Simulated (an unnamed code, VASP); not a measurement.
# Cross-check of SrO between VASP and the unnamed code

One calculation is typed for both programs; each brings its own data sets and cutoff. How far apart do they land? The cell is a member of a volume series, scaled by 1.02 from a relaxed one, so a pressure remains.

Main program and level: unnamed code; plane waves, with VASP 6.6.1 beside it; single point at PBEsol.

## 1. Starting point

It takes space group Fm-3m (No. 225, cubic). Conventional cell: a = 5.168 Å, b = 5.168 Å, c = 5.168 Å, α = 90.00°, β = 90.00°, γ = 90.00°. Sr has 6 O at 2.58 Å nearest. Nearest to O lie 6 Sr at 2.58 Å. Farther neighbours and most contacts between anions are not listed.

As a file:

```cif
data_structure
_symmetry_space_group_name_H-M 'Fm-3m'
_symmetry_Int_Tables_number 225
_cell_length_a 5.1679
_cell_length_b 5.1679
_cell_length_c 5.1679
_cell_angle_alpha 90.000
_cell_angle_beta 90.000
_cell_angle_gamma 90.000
_cell_volume 138.02
loop_
_atom_site_label
_atom_site_type_symbol
_atom_site_symmetry_multiplicity
_atom_site_Wyckoff_symbol
_atom_site_fract_x
_atom_site_fract_y
_atom_site_fract_z
_atom_site_occupancy
Sr1 Sr 4 b 0.50000 0.00000 0.00000 1
O1 O 4 a 0.00000 0.00000 0.00000 1
```

## 2. VASP: single point, PBEsol, volume scaled by 1.02

A single point gives forces, pressure and levels at one fixed geometry, so differences don't come from the geometry; what else differs is listed under the comparison.

Lines of VASP's logs that name or quote its potential files are left out.

The input asks for a relaxation, which ended at its first step since no free force or stress exceeded the threshold; so it serves as a single point.

The input, INCAR:

```
SYSTEM = SrO
PREC = Accurate
ENCUT = 520
EDIFF = 1E-08
NELM = 100
ISMEAR = 0
SIGMA = 0.05
LREAL = .FALSE.
ALGO = Normal
GGA = PS
NBANDS = 14
LORBIT = 11
LWAVE = .FALSE.
LCHARG = .FALSE.
KPAR = 12
IBRION = 2
NSW = 30
ISIF = 4
EDIFFG = -0.002
```

The input, POSCAR:

```
SrO
1.0
    0.0000000000      2.5839429527      2.5839429527
    2.5839429527      0.0000000000      2.5839429527
    2.5839429527      2.5839429527      0.0000000000
Sr O
1 1
Direct
    0.5000000000      0.5000000000      0.5000000000
    0.0000000000      0.0000000000      0.0000000000
```

The input, KPOINTS:

```
Automatic mesh
0
Gamma
11 11 11
0 0 0
```

PAW data sets: Sr_sv and O (PBE family, release 64).

Run with:

```console
$ mpirun -np 12 vasp_std
```

Numbers of over 12 decimals in the logs are rounded to 6 here.

Log:

```text
[banner, memory and clock lines left out]
running   12 mpi-ranks, on    1 nodes
 distrk:  each k-point on    1 cores,   12 groups
 distr:  one band on    1 cores,    1 groups

 POSCAR found type information on POSCAR SrO
 POSCAR found :  2 types and       2 ions
|                                                                             |
|           W    W    AA    RRRRR   N    N  II  N    N   GGGG   !!!           |
|           W    W   A  A   R    R  NN   N  II  NN   N  G    G  !!!           |
|           W    W  A    A  R    R  N N  N  II  N N  N  G       !!!           |
|           W WW W  AAAAAA  RRRRR   N  N N  II  N  N N  G  GGG   !            |
|           WW  WW  A    A  R   R   N   NN  II  N   NN  G    G                |
|           W    W  A    A  R    R  N    N  II  N    N   GGGG   !!!           |
|                                                                             |
|     For optimal performance we recommend to set                             |
|       NCORE = 2 up to number-of-cores-per-socket                            |
|     NCORE specifies how many cores store one orbital (NPAR=cpu/NCORE).      |
|     This setting can greatly improve the performance of VASP for DFT.       |
|     The default, NCORE=1 might be grossly inefficient on modern             |
|     multi-core architectures or massively parallel machines. Do your        |
|     Unfortunately you need to use the default for GW and RPA                |
|     calculations (for HF NCORE is supported but not extensively tested      |
|     yet).                                                                   |
|                                                                             |

|                                                                             |
|               ----> ADVICE to this user running VASP <----                  |
|                                                                             |
|     You enforced a specific xc type in the INCAR file but a different       |
|     [... a line on the potential file left out ...]
|     I HOPE YOU KNOW WHAT YOU ARE DOING!                                     |
|                                                                             |

 LDA part: xc-table for (Slater+PW92), standard interpolation
 POSCAR, INCAR and KPOINTS ok, starting setup
 FFT: planning ... GRIDC
 FFT: planning ... GRID_SOFT
 FFT: planning ... GRID
 WAVECAR not read
 entering main loop
       N       E                     dE             d eps       ncg     rms          rms(c)
DAV:   1     0.630276355292E+02    0.63028E+02   -0.78239E+03  1568   0.107E+03
DAV:   2    -0.112377478425E+02   -0.74265E+02   -0.67897E+02  2246   0.223E+02
DAV:   3    -0.145405531255E+02   -0.33028E+01   -0.32842E+01  2200   0.410E+01
DAV:   4    -0.146077237020E+02   -0.67171E-01   -0.67160E-01  1946   0.399E+00
DAV:   5    -0.146083932886E+02   -0.66959E-03   -0.66958E-03  2048   0.341E-01    0.166E+01
DAV:   6    -0.128059320544E+02    0.18025E+01   -0.62973E+00  1610   0.195E+01    0.195E+01
DAV:   7    -0.126619565509E+02    0.14398E+00   -0.36979E-01  1848   0.521E+00    0.114E+01
DAV:   8    -0.126351019909E+02    0.26855E-01   -0.13031E-01  1916   0.367E+00    0.503E-01
DAV:   9    -0.126361947018E+02   -0.10927E-02   -0.65449E-03  2226   0.519E-01    0.236E-01
DAV:  10    -0.126362786393E+02   -0.83937E-04   -0.31658E-04  1694   0.197E-01    0.114E-01
DAV:  11    -0.126363749712E+02   -0.96332E-04   -0.99633E-05  1742   0.800E-02    0.292E-02
DAV:  12    -0.126363835933E+02   -0.86221E-05   -0.11098E-05  1702   0.275E-02    0.188E-02
DAV:  13    -0.126363835844E+02    0.88771E-08   -0.17911E-06  1760   0.116E-02    0.272E-03
DAV:  14    -0.126363833119E+02    0.27254E-06   -0.10760E-07  1910   0.289E-03    0.112E-03
DAV:  15    -0.126363833292E+02   -0.17268E-07   -0.41813E-09  1194   0.537E-04    0.357E-04
DAV:  16    -0.126363833178E+02    0.11411E-07   -0.11503E-09   862   0.340E-04    0.874E-05
DAV:  17    -0.126363833213E+02   -0.35213E-08   -0.41405E-10   814   0.141E-04
   1 F= -.12636383E+02 E0= -.12636383E+02  d E =-.126364E+02
 curvature:   0.00 expect dE= 0.000E+00 dE for cont linesearch  0.000E+00
 trial: gam= 0.00000 g(F)=  0.144E-60 g(S)=  0.871E-33 ort = 0.000E+00 (trialstep = 0.100E+01)
 search vector abs. value=  0.100E-09
 reached required accuracy - stopping structural energy minimisation
```

Parts of OUTCAR (step 2):

```text
ion  position               nearest neighbor table
   1  0.500  0.500  0.500-   2 2.58   2 2.58   2 2.58   2 2.58   2 2.58   2 2.58
   2  0.000  0.000  0.000-   1 2.58   1 2.58   1 2.58   1 2.58   1 2.58   1 2.58

  LATTYP: Found a face centered cubic cell.
 ALAT       =     5.1678859054

 Subroutine GETGRP returns: Found 48 space group operations
 (whereof 48 operations were pure point group operations)

The static configuration has the point symmetry O_h .

 Found     56 irreducible k-points:

   k-points           NKPTS =     56   k-points in BZ     NKDIM =     56   number of bands    NBANDS=     14

   dimension x,y,z NGX =    28 NGY =   28 NGZ =   28
   dimension x,y,z NGXF=    56 NGYF=   56 NGZF=   56

   ENCUT  =  520.0 eV  38.22 Ry    6.18 a.u.   6.79  6.79  6.79*2*pi/ulx,y,z

   NELECT =      16.0000    total number of electrons

 k-points in reciprocal lattice and weights: Automatic mesh
   0.00000000  0.00000000  0.00000000       0.001
   0.09090909  0.00000000  0.00000000       0.006
   0.18181818  0.00000000  0.00000000       0.006
   0.27272727  0.00000000  0.00000000       0.006
   0.36363636  0.00000000  0.00000000       0.006
   0.45454545  0.00000000  0.00000000       0.006
   0.09090909  0.09090909  0.00000000       0.005
   0.18181818  0.09090909  0.00000000       0.018
   0.27272727  0.09090909  0.00000000       0.018
[...]
-0.36363636  0.45454545  0.18181818       0.018
  -0.27272727  0.45454545  0.18181818       0.018

 average (electrostatic) potential at core
       1 -36.4189       2 -70.8674

 E-fermi :   1.7661

 k-point     1 :       0.0000    0.0000    0.0000
  band No.  band energies     occupation
    ...
      4     -12.5392      2.00000
      5     -12.5392      2.00000
      6       1.4183      2.00000
      7       1.4183      2.00000
      8       1.4183      2.00000
      9       5.1362      0.00000
     10       7.5483      0.00000
     11       7.5483      0.00000
     12       7.5483      0.00000
     13       9.7098      0.00000
    ...

 k-point     2 :       0.0909    0.0000    0.0000
  band No.  band energies     occupation
    ...
      4     -12.5458      2.00000
      5     -12.3447      2.00000
      6       1.1510      2.00000
      7       1.3109      2.00000
      8       1.3109      2.00000
      9       5.5314      0.00000
     10       7.4471      0.00000
     11       7.7110      0.00000
     12       7.7110      0.00000
     13       9.9276      0.00000
    ...

 k-point     3 :       0.1818    0.0000    0.0000
  band No.  band energies     occupation
    ...
      4     -12.5633      2.00000
      5     -12.0031      2.00000
      6       0.5745      2.00000
      7       1.0423      2.00000
      8       1.0424      2.00000
      9       6.4770      0.00000
     10       7.3176      0.00000
     11       8.1761      0.00000
     12       8.1761      0.00000
     13      10.5162      0.00000
    ...

  Total       -0.3826895     -0.3826895     -0.3826895      0.0000000      0.0000000      0.0000000
  in kB      -17.7696278    -17.7696278    -17.7696278      0.0000000      0.0000000      0.0000000
  external PRESSURE =     -17.7696278 kB  Pullay stress =       0.0000000 kB

  energy-cutoff  :      520.00
  volume of cell :       34.50
      direct lattice vectors                 reciprocal lattice vectors
     0.000000000  2.583942953  2.583942953    -0.193502724  0.193502724  0.193502724
     2.583942953  0.000000000  2.583942953     0.193502724 -0.193502724  0.193502724
     2.583942953  2.583942953  0.000000000     0.193502724  0.193502724 -0.193502724

 POSITION                                       TOTAL-FORCE (eV/Angst)
 -----------------------------------------------------------------------------------
      2.58394      2.58394      2.58394         0.000000     -0.000000      0.000000
      0.00000      0.00000      0.00000        -0.000000      0.000000     -0.000000
 -----------------------------------------------------------------------------------
    total drift:                                0.000000      0.000000      0.000000

  FREE ENERGIE OF THE ION-ELECTRON SYSTEM (eV)
  ---------------------------------------------------
  free  energy   TOTEN  =       -12.6363833213 eV

  energy  without entropy=      -12.6363833213  energy(sigma->0) =      -12.63638332

 reached required accuracy - stopping structural energy minimisation

 total charge
# of ion       s       p       d       tot
------------------------------------------
    1        2.015   5.779   0.254   8.047
    2        1.548   3.395   0.000   4.943
--------------------------------------------------
tot          3.562   9.174   0.254  12.990

[... 3 further parts left out ...]
```

CONTCAR:

```
SrO
   1.00000000000000
     0.0000000000000000    2.5839429527000002    2.5839429527000002
     2.5839429527000002    0.0000000000000000    2.5839429527000002
     2.5839429527000002    2.5839429527000002    0.0000000000000000
  Sr              O
     1     1
Direct
     0.5000000000000000    0.5000000000000000    0.5000000000000000
     0.0000000000000000    0.0000000000000000    0.0000000000000000
```

The run keeps the 48 symmetry operations of its start, so it cannot find a distortion of lower symmetry.

## 3. The unnamed code: single point, PBEsol, volume scaled by 1.02

The unnamed code runs on its default PAW (the set named soft_2) files.

The same cell, functional, mesh and smearing now go to the unnamed code, which takes its cutoff from its data sets.

The input, input.yaml:

```yaml
crystal:
  lattice:
    - [0.0, 2.58394295, 2.58394295]
    - [2.58394295, 0.0, 2.58394295]
    - [2.58394295, 2.58394295, 0.0]
  atoms:
    - { symbol: Sr, position: [0.5, 0.5, 0.5] }
    - { symbol: O, position: [0.0, 0.0, 0.0] }
hamiltonian:
  xc: pbesol
  pseudopotentials: { kind: paw }
kpoints:
  mp_grid: { grid: [11, 11, 11] }
scf:
  occupations: { method: gaussian, width: 0.05 }
  n_extra_bands: 4
output:
  forces: true
  stress: true
  eigenvalues: true
```

Run with:

```console
$ dft run input.yaml --threads 2 --pin off --max-ram 4608MiB --backend cpu --events-out ev --progress --plain --runs-dir out
```

Log:

```text
scf.n_extra_bands = 4 over 8 filled bands (N_el = 16.0): the run solves 12 bands
Engine: dft, aarch64-unknown-linux-gnu
Pseudopotentials: kind: paw
Pseudopotential: Sr, paw, valence charge 10, recommended cutoff 420 eV (normal), Sr.paw
Pseudopotential: O, paw, valence charge 6, recommended cutoff 420 eV (normal), O.paw
Functional definition: PBEsol
  exchange = pbesol_x
  correlation = pbesol_c
Crystal: 2 atoms, lattice volume = 34.505 Å³
Basis set: ecut = 420 eV, 645 PW (Γ), exchange–correlation on 50×50×50 points (8 copies of the dense FFT grid, shifted against one another)
Bands: 12, of which v1, the nominal top of the filled ones, is band 8 counted from 1 (7 counted from 0)
Symmetry: 48 space group operations
Space group: Fm-3m (ITA 225), of the structure as read, at distance tolerance 3.3e-5 Å
k-points: 56 of 1331
Non-local potential: Sr, projectors of the file, l = 0: 3, l = 1: 2, l = 2: 2
Non-local potential: O, projectors of the file, l = 0: 2, l = 1: 2, l = 2: 1
PAW form: soft (Blöchl's): semilocal exchange-correlation on the pseudo side does not see the compensation charge
PAW frozen core: Sr, regenerated for the run's functional, and the local potential with it (the file was generated under x = pbe(κ = 0.804, μ = 0.219515), c = pbe(β = 0.066725))
PAW frozen core: O, regenerated for the run's functional, and the local potential with it (the file was generated under x = pbe(κ = 0.804, μ = 0.219515), c = pbe(β = 0.066725))
PAW one-centre angular grid: Sr, 110 points (default); XC on 64 Gauss nodes
PAW one-centre angular grid: O, 110 points (default); XC on 64 Gauss nodes
Initial density: superposition of atomic densities (neutral atoms: chi_scale 0, normalization atom), corrected by the library's trained network
Initial wavefunctions: pseudopotential atomic-orbital guess
Functional: x = pbesol(κ = 0.804, μ = 0.123457), c = pbesol(β = 0.046)
SCF iter   1: F=—  HF=-4056.123869 eV  |F-HF|=—  |Δ(HF+E_count)|=         —  Δρ=1.46e-2  dr2=7.02e-2  ethr=1.77e-3  ⟨swp⟩=8.0  Hψ=5277  notcnv=0
preconditioner: auto → none  [insulator: Δε(μ)=3.011 eV  Ē_g=15.939 eV  σ=0.050 eV  W_gap=1.00  n_scr=8 (ndim 8)  ℏωp=23.7 eV  f_vac=0.000  D(μ)=0.00/eV (n_scr^D=0)  ε∞_Penn≈3.2]
SCF iter   2: F=—  HF=-4056.109143 eV  |F-HF|=—  |Δ(HF+E_count)|=   1.47e-2  Δρ=2.33e-3  dr2=2.36e-3  ethr=4.39e-4  ⟨swp⟩=2.2  Hψ=1357  notcnv=0
SCF iter   3: F=—  HF=-4056.108786 eV  |F-HF|=—  |Δ(HF+E_count)|=   3.56e-4  Δρ=5.47e-4  dr2=7.31e-5  ethr=1.48e-5  ⟨swp⟩=2.0  Hψ=829  notcnv=0
SCF iter   4: F=—  HF=-4056.108793 eV  |F-HF|=—  |Δ(HF+E_count)|=   6.90e-6  Δρ=3.18e-5  dr2=1.84e-7  ethr=4.57e-7  ⟨swp⟩=2.4  Hψ=1006  notcnv=0
iter 5 did not close the SCF: its close was put off for the readings that it lacked (scf_convergence_deferred on its scf_iter line)
SCF iter   5: F=-4056.108793 eV  HF=-4056.108793 eV  |F-HF|=3.72e-9  |Δ(HF+E_count)|=   6.65e-8  Δρ=6.53e-6  dr2=5.34e-9  ethr=1.15e-9  ⟨swp⟩=2.3  Hψ=1123  notcnv=0
SCF iter   6: F=-4056.108793 eV  HF=-4056.108793 eV  |F-HF|=9.00e-11  |Δ(HF+E_count)|=   4.79e-9  Δρ=8.76e-7  dr2=1.27e-10  ethr=3.34e-11  ⟨swp⟩=2.3  Hψ=2356  notcnv=0
SCF 1 converged in 6 iterations: F = -4056.108793 eV  dr2 = 1.27e-10
  greatest PAW one-centre occupation: 0.987 electrons in one spin orbital (limit 2), on the Sr atom at site 0 (counted from 0), in its partial waves of l = 0
SCF converged after 6 iterations
Free energy (F): -4056.108793 eV
Harris-Foulkes:  -4056.108793 eV  (|F-HF|=9.00e-11)
Internal energy: -4056.108793 eV  (E = F + TS)
E sigma→0 (E₀):  -4056.108793 eV
Fermi energy:    9.223531 eV
--- Per-component energies (eV) ---
  E_band       = -62.566903
  E_kinetic    = 421.323539
  E_local      = -870.124828  (includes V_loc(G=0)·N_el)
  E_nonlocal   = 251.725111
  E_hartree    = 234.281672
  E_xc         = -246.239958
  E_vxc        = -257.293111  (∫ρ·V_xc dr)
  E_paw        = -2796.353882  (= ΣΔE_a)
  E_vpaw       = -76.763366  (= ΣTr[D̂ρ^β])
  E_aug_tail   = 0.002400  (compensation charges beyond the density's cutoff)
  E_ewald      = -1050.892483
  E_core_change = 0.169635  (= ΣΔE_core)
  E_smearing   = -0.000000  (= −TS)
  E_closure    = -0.000000  (closes the sum)
  Σ components = -4056.108793   (vs F -4056.108793, Δ=0.00e0)
--- Forces (eV/Å), atoms counted from 1 ---
  atom   1  Sr    -0.00000000     0.00000000    -0.00000000
  atom   2  O     -0.00000000    -0.00000000    -0.00000000
  max |Σ_I F_I| component: 4.14e-30 eV/Å
--- Stress (GPa, compression-positive) ---
       -2.344183       0.000000       0.000000
        0.000000      -2.344183       0.000000
        0.000000       0.000000      -2.344183
  P = ⅓ Tr σ = -2.3442 GPa (-23.442 kbar)
--- Band table (eV; the first three rows and the last of 56) ---
  k-point 0: bands = [... 4 lower, -6.2896, 7.5988, 7.5988, 7.5988, 11.3418, 13.7762, 13.7762, 13.7762]
  k-point 1: bands = [... 4 lower, -6.1022, 7.3341, 7.4938, 7.4938, 11.7359, 13.6673, 13.9368, 13.9368]
  k-point 2: bands = [... 4 lower, -5.7679, 6.7650, 7.2324, 7.2324, 12.6800, 13.5257, 14.3971, 14.3971]
  k-point 55: bands = [... 4 lower, -5.7215, 6.4801, 7.1195, 7.1442, 13.1917, 13.9417, 16.1851, 18.4830]
```

It took 1.6 s on 2 threads of Arm Neoverse N1, shared host; peak memory 0.28 GiB; 2.4 s of CPU time.

The run ends at a pressure of -2.34 GPa.

## 4. Comparison

Known differences besides the potentials themselves: the cutoff is 420 eV in the unnamed code and 520 eV in VASP; the unnamed code makes its cores anew for this functional, VASP keeps those of its PBE data sets; VASP leaves aspherical gradient terms in its spheres out (LASPH is not set), the unnamed code keeps them. Total energies have different zeros and are not compared.

Both answers:

```
                                        quantity  unnamed  VASP  difference
                                  pressure (GPa)   -2.34  -1.78       -0.57
pressure without the unnamed code's Pulay correction (GPa)   -2.73  -1.78       -0.96
                          gap on the k mesh (eV)   3.250  3.204      +0.046
```

A gap on the mesh is an upper bound, since the band edges may lie between its points. The unnamed code's pressure holds a Pulay correction of 0.39 GPa; VASP's holds none.

## 5. VASP: single point, PBEsol, volume scaled by 1.04

With cell and atoms fixed, the geometry can't cause a difference; cores, projectors, grids and the points listed under the comparison can. The cell compared in this pair holds 35.18 Å³, against 34.50 Å³ for the pair before.

The input asks for a relaxation, which ended at its first step since no free force or stress exceeded the threshold; so it serves as a single point.

INCAR is that of step 2.

The input, POSCAR:

```
SrO
1.0
    0.0000000000      2.6007222732      2.6007222732
    2.6007222732      0.0000000000      2.6007222732
    2.6007222732      2.6007222732      0.0000000000
Sr O
1 1
Direct
    0.5000000000      0.5000000000      0.5000000000
    0.0000000000      0.0000000000      0.0000000000
```

KPOINTS is that of step 2.

Run with:

```console
$ mpirun -np 12 vasp_std
```

Log:

```text
[banner, memory and clock lines left out]
running   12 mpi-ranks, on    1 nodes
[...]
[... a notice as in an earlier step ...]

 [... a notice as in an earlier step ...]

 LDA part: xc-table for (Slater+PW92), standard interpolation
 POSCAR, INCAR and KPOINTS ok, starting setup
[...]
entering main loop
       N       E                     dE             d eps       ncg     rms          rms(c)
DAV:   1     0.621523737498E+02    0.62152E+02   -0.78846E+03  1568   0.107E+03
DAV:   2    -0.110874219184E+02   -0.73240E+02   -0.67406E+02  2212   0.221E+02
DAV:   3    -0.145236750710E+02   -0.34363E+01   -0.34195E+01  2214   0.414E+01
DAV:   4    -0.145946638982E+02   -0.70989E-01   -0.70949E-01  1958   0.409E+00
[...]
DAV:  15    -0.126259231739E+02   -0.14451E-07   -0.49921E-09  1250   0.584E-04    0.366E-04
DAV:  16    -0.126259231634E+02    0.10494E-07   -0.11701E-09   838   0.355E-04    0.960E-05
DAV:  17    -0.126259231674E+02   -0.39768E-08   -0.36245E-10   808   0.137E-04
   1 F= -.12625923E+02 E0= -.12625923E+02  d E =-.126259E+02
[...]
reached required accuracy - stopping structural energy minimisation
```

Parts of OUTCAR (step 5):

```text
  Total       -0.7392045     -0.7392045     -0.7392045     -0.0000000      0.0000000      0.0000000
  in kB      -33.6638073    -33.6638073    -33.6638073     -0.0000000      0.0000000      0.0000000
  external PRESSURE =     -33.6638073 kB  Pullay stress =       0.0000000 kB

 POSITION                                       TOTAL-FORCE (eV/Angst)
 -----------------------------------------------------------------------------------
      2.60072      2.60072      2.60072        -0.000000      0.000000     -0.000000
      0.00000      0.00000      0.00000         0.000000     -0.000000      0.000000
 -----------------------------------------------------------------------------------
    total drift:                                0.000000      0.000000      0.000000

  FREE ENERGIE OF THE ION-ELECTRON SYSTEM (eV)
  ---------------------------------------------------
  free  energy   TOTEN  =       -12.6259231674 eV

  energy  without entropy=      -12.6259231674  energy(sigma->0) =      -12.62592317

[... 2 parts as in an earlier step ...]

[... 2 further parts left out ...]
[key lines of the parts left out:]
E-fermi :   1.6747
```

[end of part 1 of 2]

[Lines on the potential files, build, host, timing and source positions are cut from VASP's logs without a mark.]

[Logs are printed without paths, hosts, clocks, repeated set-up lines and the standing remarks that a program may print on its own settings, such as how far it seeks lower states.]

[Hosts, paths, dates, database ids (printed as entryN), source tags and the programs' standing remarks are cut or masked in the printed files.]
